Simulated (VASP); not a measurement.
# BaTi2As2O (P4/mmm) in VASP: single point with PBEsol

Aim: the single point of BaTi2As2O with PBEsol.

Program: VASP 6.6.1. These are calculated values, not measurements. Logs are shortened: lines on timing, memory, paths and dates and some standing lists are left out, and cuts for length are marked.

### 1 The cell of the first run

The structure is tetragonal, space group P4/mmm (No. 123). Conventional cell: a = 4.065 Å, b = 4.065 Å, c = 7.367 Å, α = 90.00°, β = 90.00°, γ = 90.00°. Ba (site symmetry 4/mmm) has 8 As at 3.44 Å and 2 O at 3.68 Å and 4 Ba at 4.06 Å and 8 Ti at 4.21 Å within 4.5 Å. Within 2.9 Å of Ti (site symmetry mmm) lie 2 O at 2.03 Å and 4 As at 2.71 Å and 4 Ti at 2.87 Å. As (site symmetry 4mm) has 4 Ti at 2.71 Å and 4 O at 3.39 Å and 4 Ba at 3.44 Å and 1 As at 3.58 Å within 3.6 Å. O (site symmetry 4/mmm) has 4 Ti at 2.03 Å within 2.7 Å.

### 2 Single point, PBEsol

INCAR reads:

```
ALGO     = Normal         # electronic algorithm
EDIFF    = 1E-6           # SCF threshold, eV
ENCUT    = 520            # plane-wave cutoff, eV
GGA      = PS             # functional
ISIF     = 2              # what is computed and relaxed
ISMEAR   = 1              # smearing method
LASPH    = T              # aspherical terms in the spheres
LCHARG   = F              # write CHGCAR
LREAL    = F              # projectors in reciprocal space
LWAVE    = F              # write WAVECAR
NBANDS   = 34             # bands
NELM     = 60             # most SCF steps
PREC     = Accurate       # precision mode
SIGMA    = 0.15           # smearing width, eV
```

KPOINTS reads:

```
k-points
0
Gamma
  6 6 3
```

POSCAR reads:

```
BaTi2As2O
1.0
    4.0649710000      0.0000000000      0.0000000000
    0.0000000000      4.0649710000      0.0000000000
    0.0000000000      0.0000000000      7.3673930000
Ba Ti As O
1 2 2 1
Direct
    0.5000000000      0.5000000000      0.5000000000
    0.0000000000      0.5000000000      0.0000000000
    0.5000000000      0.0000000000      0.0000000000
    0.0000000000      0.0000000000      0.2430050000
    0.0000000000      0.0000000000      0.7569950000
    0.5000000000      0.5000000000      0.0000000000
```

Potentials or basis: VASP PAW PBE potentials, release 64 (Ba_sv, Ti_sv, As, O).

Started as:

```console
> cat potpaw_PBE.64/Ba_sv/POTCAR potpaw_PBE.64/Ti_sv/POTCAR potpaw_PBE.64/As/POTCAR potpaw_PBE.64/O/POTCAR > POTCAR
> mpirun -np 1 vasp_std > vasp.out
```

OUTCAR:

```text
EDIFF = 1E-6
   ENCUT = 520
   GGA = PS
   ISIF = 2
   ISMEAR = 1
   LASPH = T
   LREAL = F
   NELM = 60
   PREC = Accurate

 ion  position               nearest neighbor table
   1  0.500  0.500  0.500-   4 3.44   5 3.44   4 3.44   5 3.44   4 3.44   5 3.44   4 3.44   5 3.44

   2  0.000  0.500  0.000-   6 2.03   6 2.03   4 2.71   4 2.71   5 2.71   5 2.71   3 2.87   3 2.87
                             3 2.87   3 2.87
   3  0.500  0.000  0.000-   6 2.03   6 2.03   4 2.71   5 2.71   4 2.71   5 2.71   2 2.87   2 2.87
                             2 2.87   2 2.87
   4  0.000  0.000  0.243-   2 2.71   3 2.71   2 2.71   3 2.71   1 3.44   1 3.44   1 3.44   1 3.44

   5  0.000  0.000  0.757-   2 2.71   3 2.71   2 2.71   3 2.71   1 3.44   1 3.44   1 3.44   1 3.44

   6  0.500  0.500  0.000-   2 2.03   3 2.03   3 2.03   2 2.03

  LATTYP: Found a simple tetragonal cell.
 ALAT       =     4.0649710000
 C/A-ratio  =     1.8124097318

  Lattice vectors:

 A1 = (   4.0649710000,   0.0000000000,   0.0000000000)
 A2 = (   0.0000000000,   4.0649710000,   0.0000000000)
 A3 = (   0.0000000000,   0.0000000000,   7.3673930000)

Analysis of symmetry for initial positions (statically):
=====================================================================
 Subroutine PRICEL returns:
 Original cell was already a primitive cell.

 Routine SETGRP: Setting up the symmetry group for a
 simple tetragonal supercell.

 Subroutine GETGRP returns: Found 16 space group operations
 (whereof 16 operations were pure point group operations)
 out of a pool of 16 trial point group operations.

The static configuration has the point symmetry D_4h.

Analysis of symmetry for dynamics (positions and initial velocities):
=====================================================================
 Subroutine PRICEL returns:
 Original cell was already a primitive cell.

 Routine SETGRP: Setting up the symmetry group for a
 simple tetragonal supercell.

 Subroutine GETGRP returns: Found 16 space group operations
 (whereof 16 operations were pure point group operations)
 out of a pool of 16 trial point group operations.

The dynamic configuration has the point symmetry D_4h.

 Subroutine INISYM returns: Found 16 space group operations
 (whereof 16 operations are pure point group operations),
 and found     1 'primitive' translations

----------------------------------------------------------------------------------------

                                     Primitive cell

  volume of cell :     121.7387

  direct lattice vectors                    reciprocal lattice vectors
     4.064971000  0.000000000  0.000000000     0.246004215  0.000000000  0.000000000
     0.000000000  4.064971000  0.000000000     0.000000000  0.246004215  0.000000000
     0.000000000  0.000000000  7.367393000     0.000000000  0.000000000  0.135733223

  length of vectors
     4.064971000  4.064971000  7.367393000     0.246004215  0.246004215  0.135733223

  position of ions in fractional coordinates (direct lattice)
     0.500000000  0.500000000  0.500000000
     0.000000000  0.500000000  0.000000000
     0.500000000  0.000000000  0.000000000
     0.000000000  0.000000000  0.243005000
     0.000000000  0.000000000  0.756995000
     0.500000000  0.500000000  0.000000000

  ion indices of the primitive-cell ions
   primitive index   ion index
                 1           1
                 2           2
                 3           3
                 4           4
                 5           5
                 6           6

----------------------------------------------------------------------------------------

 KPOINTS: k-points

Automatic generation of k-mesh.
 Grid dimensions read from file:
 generate k-points for:    6    6    3

 Generating k-lattice:

  Cartesian coordinates                     Fractional coordinates (reciprocal lattice)
     0.041000703  0.000000000  0.000000000     0.166666667  0.000000000  0.000000000
     0.000000000  0.041000703  0.000000000     0.000000000  0.166666667  0.000000000
     0.000000000  0.000000000  0.045244408     0.000000000  0.000000000  0.333333333

  Length of vectors
     0.041000703  0.041000703  0.045244408

  Shift w.r.t. Gamma in fractional coordinates (k-lattice)
     0.000000000  0.000000000  0.000000000

 Subroutine IBZKPT returns following result:
 ===========================================

 Found     20 irreducible k-points:

 Following reciprocal coordinates:
            Coordinates               Weight
  0.000000  0.000000  0.000000      1.000000
  0.166667  0.000000  0.000000      4.000000
  0.333333  0.000000  0.000000      4.000000
  0.500000  0.000000  0.000000      2.000000
  0.166667  0.166667  0.000000      4.000000
  0.333333  0.166667  0.000000      8.000000
[... 12 lines left out ...]
  0.500000  0.333333  0.333333      8.000000
  0.500000  0.500000  0.333333      2.000000
   k-points           NKPTS =     20   k-points in BZ     NKDIM =     20   number of bands    NBANDS=     34
   number of dos      NEDOS =    301   number of ions     NIONS =      6
   total plane-waves  NPLWV =  50400
   dimension x,y,z NGX =    30 NGY =   30 NGZ =   56
   dimension x,y,z NGXF=    60 NGYF=   60 NGZF=  112
   ions per type =               1   2   2   1
   NGX,Y,Z   is equivalent  to a cutoff of  12.27, 12.27, 12.64 a.u.
   NGXF,Y,Z  is equivalent  to a cutoff of  24.54, 24.54, 25.27 a.u.
 SYSTEM =  unknown system
   PREC   = accura    normal or accurate (medium, high low for compatibility)
   ISTART =      0    job   : 0-new  1-cont  2-samecut
   ICHARG =      2    charge: 1-file 2-atom 10-const
   ISPIN  =      1    spin polarized calculation?
   LNONCOLLINEAR =      F non collinear calculations
   LSORBIT =      F    spin-orbit coupling
   LASPH  =      T    aspherical Exc in radial PAW
   ENCUT  =  520.0 eV  38.22 Ry    6.18 a.u.   7.56  7.56 13.70*2*pi/ulx,y,z
   NELM   =     60;   NELMIN=  2; NELMDL= -5     # of ELM steps
   EDIFF  = 0.1E-05   stopping-criterion for ELM
   LREAL  =      F    real-space projection
   EDIFFG = 0.1E-04   stopping-criterion for IOM
   NSW    =      0    number of steps for IOM
   IBRION =     -1    ionic relax: 0-MD 1-quasi-New 2-CG
   NFREE  =      0    steps in history (QN), initial steepest desc. (CG)
   ISIF   =      2    stress and relaxation
   ISYM   =      2    0-nonsym 1-usesym 2-fastsym
   POTIM  = 0.5000    time-step for ionic-motion
   TEBEG  =    0.0;   TEEND  =   0.0 temperature during run
   PSTRESS=    0.0 pullay stress
   NELECT =      50.0000    total number of electrons
   NUPDOWN=      -1.0000    fix difference up-down
   EMIN   =  10.00;   EMAX   =-10.00  energy-range for DOS
   EFERMI =   0.00;   METHOD = LEGACY
   ISMEAR =     1;   SIGMA  =   0.15  broadening in eV -4-tet -1-fermi 0-gaus
   EFERMI_NEDOS =   21; number of points for ismear=-14 and -15
   IALGO  =     38    algorithm
   IMIX   =      4    mixing-type and parameters
     AMIX     =   0.40;   BMIX     =  1.00
     AMIX_MAG =   1.60;   BMIX_MAG =  1.00
  volume/ion in A,a.u.               =      20.29       136.92
  Fermi-wavevector in a.u.,A,eV,Ry     =   1.216901  2.299609 20.148161  1.480848
  Thomas-Fermi vector in A             =   2.352239
   LORBIT       =      0    0 simple, 1 ext, 2 COOP (PROOUT), +10 PAW based schemes
   GGA     = PS    functional components
   LHFCALC =     F    Hartree Fock is set to
   AEXX    =    0.0000 exact exchange contribution
   IVDW    =     0    specifies the selected vdW correction
   LEPSILON=     F    determine dielectric tensor
   LRPA    =     F    only Hartree local field effects (RPA)
 non-spin polarized calculation
 Methfessel and Paxton  Order N= 1 SIGMA  =   0.15
  energy-cutoff  :      520.00
  volume of cell :      121.74
 maximum number of plane-waves:      3331
   NGX = 15   NGY = 15   NGZ = 27

 number of electron      50.0000000 magnetization

 Free energy of the ion-electron system (eV)
  ---------------------------------------------------
  ext. energy  EPLUGINS =         0.00000000
  ---------------------------------------------------
  free energy    TOTEN  =       -44.04498713 eV

  energy without entropy =      -44.05703033  energy(sigma->0) =      -44.04900153

 E-fermi :   5.6723     XC(G=0): -10.3725

 val. band max:        5.6202862903   @ k =   0.5000   0.3333   0.3333
 cond. band min:       5.7183810876   @ k =   0.5000   0.0000   0.0000
 fundamental gap:      0.0980947973
 Fermi energy:         5.6722506342

 k-point     1 :       0.0000    0.0000    0.0000
  band No.  band energies     occupation
      1     -51.7117      2.00000
      2     -51.6095      2.00000
      3     -28.2570      2.00000
      4     -28.2570      2.00000
      5     -28.2293      2.00000
      6     -28.1300      2.00000
[... 26 lines left out ...]
     33       7.8960     -0.00000
     34       8.0225     -0.00000

 k-point     2 :       0.1667    0.0000    0.0000
  band No.  band energies     occupation
      1     -51.7047      2.00000
      2     -51.6162      2.00000
      3     -28.2558      2.00000
      4     -28.2413      2.00000
      5     -28.2221      2.00000
      6     -28.1361      2.00000
[... 26 lines left out ...]
     33       8.0241     -0.00000
     34       8.1914     -0.00000

 k-point     3 :       0.3333    0.0000    0.0000
  band No.  band energies     occupation
      1     -51.6857      2.00000
      2     -51.6346      2.00000
      3     -28.2527      2.00000
      4     -28.2067      2.00000
      5     -28.2029      2.00000
      6     -28.1533      2.00000
[... 26 lines left out ...]
     33       8.4042     -0.00000
     34       8.4088     -0.00000
[... 556 lines left out ...]
 k-point    19 :       0.5000    0.3333    0.3333
  band No.  band energies     occupation
      1     -51.6594      2.00000
      2     -51.6592      2.00000
      3     -28.5181      2.00000
      4     -28.1760      2.00000
      5     -28.1758      2.00000
      6     -27.9785      2.00000
[... 26 lines left out ...]
     33       8.4053     -0.00000
     34       8.9943      0.00000

 k-point    20 :       0.5000    0.5000    0.3333
  band No.  band energies     occupation
      1     -51.6591      2.00000
      2     -51.6591      2.00000
      3     -28.5667      2.00000
      4     -28.1753      2.00000
      5     -28.1753      2.00000
      6     -28.0103      2.00000
[... 26 lines left out ...]
     33       8.4240     -0.00000
     34       9.1501      0.00000

------------------------ aborting loop because EDIFF is reached ----------------------------------------

  FORCE on cell =-STRESS in cart. coord.  units (eV):
  Direction    XX          YY          ZZ          XY          YZ          ZX
  --------------------------------------------------------------------------------------
  -------------------------------------------------------------------------------------
  Total       -3.3956755     -3.3956755     -2.2112257      0.0000000      0.0000000      0.0000000
  in kB      -44.6897596    -44.6897596    -29.1014698      0.0000000      0.0000000      0.0000000
  external PRESSURE =     -39.4936630 kB  Pullay stress =       0.0000000 kB

 VOLUME and BASIS-vectors are now :
 -----------------------------------------------------------------------------
  energy-cutoff  :      520.00
  volume of cell :      121.74
      direct lattice vectors                 reciprocal lattice vectors
     4.064971000  0.000000000  0.000000000     0.246004215  0.000000000  0.000000000
     0.000000000  4.064971000  0.000000000     0.000000000  0.246004215  0.000000000
     0.000000000  0.000000000  7.367393000     0.000000000  0.000000000  0.135733223

 POSITION                                       TOTAL-FORCE (eV/Angst)
 -----------------------------------------------------------------------------------
      2.03249      2.03249      3.68370        -0.000000      0.000000      0.000000
      0.00000      2.03249      0.00000        -0.000000      0.000000      0.000000
      2.03249      0.00000      0.00000        -0.000000      0.000000      0.000000
      0.00000      0.00000      1.79031        -0.000000     -0.000000     -0.242740
      0.00000      0.00000      5.57708         0.000000      0.000000      0.242740
      2.03249      2.03249      0.00000        -0.000000      0.000000      0.000000
 -----------------------------------------------------------------------------------
    total drift:                                0.000000     -0.000000      0.000000

  FREE ENERGIE OF THE ION-ELECTRON SYSTEM (eV)
  ---------------------------------------------------
  free  energy   TOTEN  =       -44.0449871253 eV

  energy  without entropy=      -44.0570303309  energy(sigma->0) =      -44.04900153
```

Run time: 65 s. Hardware: 1 thread of AMD EPYC 7R13 (Zen 3), shared host; peak memory 0.24 GiB.

Results:

```yaml
Free_energy: -44.0450 eV
Pressure: -3.9 GPa
Largest_force: 0.243 eV/Å
Band_gap_on_the_k_mesh: zero (bands 25 and 26 overlap by 0.52 eV)
```

Forces on the atoms (eV/Å):
```
Ba   0.000  0.000  0.000
Ti   0.000  0.000  0.000
Ti   0.000  0.000  0.000
As   0.000  0.000 -0.243
As   0.000  0.000  0.243
O    0.000  0.000  0.000
```

Caveat: the cell stands under tension; the PAW data sets were made with another functional, which shifts forces and pressure a little; spin-orbit coupling is left out, which moves the levels of the heavy elements.

The gap in the log of VASP goes by the Fermi energy; the results here count the filled bands.